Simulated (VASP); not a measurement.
**LiNbO3: relaxation of the atoms with PBE**

LiNbO3:

```xyz
40
Lattice="2.5950 1.4982 4.6722 -5.1899 2.9964 9.3444 0.0000 -5.9928 9.3444" Properties=species:S:1:pos:R:3 pbc="T T T"
Li    0.0000    0.0000   10.0690
Li    0.0000    0.0000    3.0607
Li    0.0000   -2.9964   14.7412
Li    0.0000   -2.9964    7.7329
Li   -2.5950    1.4982   14.7412
Li   -2.5950    1.4982    7.7329
Li   -2.5950   -1.4982   19.4134
Li   -2.5950   -1.4982   12.4051
Nb    0.0000    0.0000   14.0094
Nb    0.0000    0.0000    7.0011
Nb    0.0000   -2.9964   18.6816
Nb    0.0000   -2.9964   11.6733
Nb   -2.5950    1.4982   18.6816
Nb   -2.5950    1.4982   11.6733
Nb   -2.5950   -1.4982   23.3539
Nb   -2.5950   -1.4982   16.3455
O    -0.9420   -1.2857    8.4583
O    -0.6425    1.4587    8.4583
O     1.5845   -0.1729    8.4583
O     0.6425   -1.5377    6.1222
O     1.0105    1.3252    6.1222
O    -1.6529    0.2125    6.1222
O    -0.9420   -4.2821   13.1306
O    -0.6425   -1.5377   13.1306
O     1.5845   -3.1693   13.1306
O     0.6425   -4.5341   10.7944
O     1.0105   -1.6711   10.7944
O    -1.6529   -2.7839   10.7944
O    -3.5370    0.2125   13.1306
O    -3.2374    2.9569   13.1306
O    -1.0105    1.3252   13.1306
O    -1.9525   -0.0395   10.7944
O    -1.5845    2.8234   10.7944
O    -4.2479    1.7107   10.7944
O    -3.5370   -2.7839   17.8028
O    -3.2374   -0.0395   17.8028
O    -1.0105   -1.6711   17.8028
O    -1.9525   -3.0359   15.4667
O    -1.5845   -0.1729   15.4667
O    -4.2479   -1.2857   15.4667
```

* Program: VASP 6.6.1
* Task: relaxation of the atoms
* Functional: PBE
* Potentials or basis: VASP PAW PBE potentials, release 64 (Li_sv, Nb_sv, O)
* Cutoff: 520 eV
* k mesh: 1 × 1 × 1, shifted
* Occupations: fermi-dirac, width 0.01 eV
* Spin: no spin polarisation
* Dipole correction: no
* Further INCAR settings: LREAL = Auto; ALGO = Normal; EDIFF = 1e-06; IBRION = 2; EDIFFG = -0.01; NSW = 80

- Energy gained by relaxing: 0.1 meV/atom
- Ionic steps: 8
- Largest force after relaxing: 0.007 eV/Å
- Band gap on the k mesh: 3.67 eV

Forces in eV/Å, atoms in the order of the input:
```
Li  -0.002 -0.001  0.005
Li  -0.002 -0.002  0.005
Li  -0.002 -0.001  0.005
Li  -0.002 -0.002  0.005
Li  -0.002 -0.001  0.005
Li  -0.002 -0.002  0.005
Li  -0.002 -0.001  0.005
Li  -0.002 -0.002  0.005
Nb  -0.002  0.005 -0.001
Nb   0.003 -0.005 -0.001
Nb  -0.002  0.005 -0.001
Nb   0.003 -0.005 -0.001
Nb  -0.002  0.005 -0.001
Nb   0.003 -0.005 -0.001
Nb  -0.002  0.005 -0.001
Nb   0.003 -0.005 -0.001
O    0.003  0.003 -0.002
O    0.002 -0.003 -0.003
O   -0.005  0.004  0.001
O    0.001 -0.007  0.001
O    0.004  0.001 -0.002
O   -0.002  0.004 -0.003
O    0.003  0.003 -0.002
O    0.002 -0.003 -0.003
O   -0.005  0.004  0.001
O    0.001 -0.007  0.001
O    0.004  0.001 -0.002
O   -0.002  0.004 -0.003
O    0.003  0.003 -0.002
O    0.002 -0.003 -0.003
O   -0.005  0.004  0.001
O    0.001 -0.007  0.001
O    0.004  0.001 -0.002
O   -0.002  0.004 -0.003
O    0.003  0.003 -0.002
O    0.002 -0.003 -0.003
O   -0.005  0.004  0.001
O    0.001 -0.007  0.001
O    0.004  0.001 -0.002
O   -0.002  0.004 -0.003
```

The path:
```
step  energy change (eV)  largest force (eV/Å)  pressure (GPa)
   1              0.0000                0.0948           -0.37
   2             -0.0036                0.0459           -0.57
   3             -0.0039                0.0501           -0.65
   4             -0.0054                0.0300           -0.51
   5             -0.0054                0.0346           -0.48
   6             -0.0054                0.0514           -0.35
   7             -0.0057                0.0118           -0.42
   8             -0.0058                0.0069           -0.39
```

Final structure:
```
Li Nb O
1.0
     2.59495    1.49820    4.67222
    -5.18990    2.99639    9.34445
     0.00000   -5.99278    9.34445
Li Nb O
8 8 24
Direct
  0.71822 0.35929 0.35919
  0.21822 0.10919 0.10929
  0.71822 0.35929 0.85919
  0.21822 0.10919 0.60929
  0.71822 0.85929 0.35919
  0.21822 0.60919 0.10929
  0.71822 0.85929 0.85919
  0.21822 0.60919 0.60929
  0.99958 0.50025 0.50012
  0.49958 0.25012 0.25025
  0.99958 0.50025 0.00012
  0.49958 0.25012 0.75025
  0.99958 0.00025 0.50012
  0.49958 0.75012 0.25025
  0.99958 0.00025 0.00012
  0.49958 0.75012 0.75025
  0.27816 0.32148 0.44399
  0.64253 0.44436 0.13937
  0.88970 0.13918 0.32096
  0.38970 0.07096 0.38918
  0.77816 0.19399 0.07148
  0.14253 0.38937 0.19436
  0.27816 0.32148 0.94399
  0.64253 0.44436 0.63937
  0.88970 0.13918 0.82096
  0.38970 0.07096 0.88918
  0.77816 0.19399 0.57148
  0.14253 0.38937 0.69436
  0.27816 0.82148 0.44399
  0.64253 0.94436 0.13937
  0.88970 0.63918 0.32096
  0.38970 0.57096 0.38918
  0.77816 0.69399 0.07148
  0.14253 0.88937 0.19436
  0.27816 0.82148 0.94399
  0.64253 0.94436 0.63937
  0.88970 0.63918 0.82096
  0.38970 0.57096 0.88918
  0.77816 0.69399 0.57148
  0.14253 0.88937 0.69436
```

Levels at points of the mesh, in eV from the valence-band top:
| k point | band 132 | band 133 | band 134 | band 135 | band 136 | band 137 | band 138 | band 139 | band 140 | band 141 |
| --- | --- | --- | --- | --- | --- | --- | --- | --- | --- | --- |
| (0.25, 0.25, 0.25) | -0.12 | -0.12 | -0.06 | -0.01 | 0.00 | 3.67 | 3.76 | 3.76 | 3.84 | 3.94 |

Wall time 32 min on 1 thread of Oxide Virtual Turin-like Processor, with other jobs on the host, peak memory 0.68 GiB.

Caveat: the k points lie up to 1.14 Å⁻¹ apart; the cutoff is under 1.25 times the usual one of these potentials, so pressure, stress and relaxed cells hold a basis-set (Pulay) error; a shifted mesh leaves out Γ, where band edges can lie. A k mesh can miss the band edges.
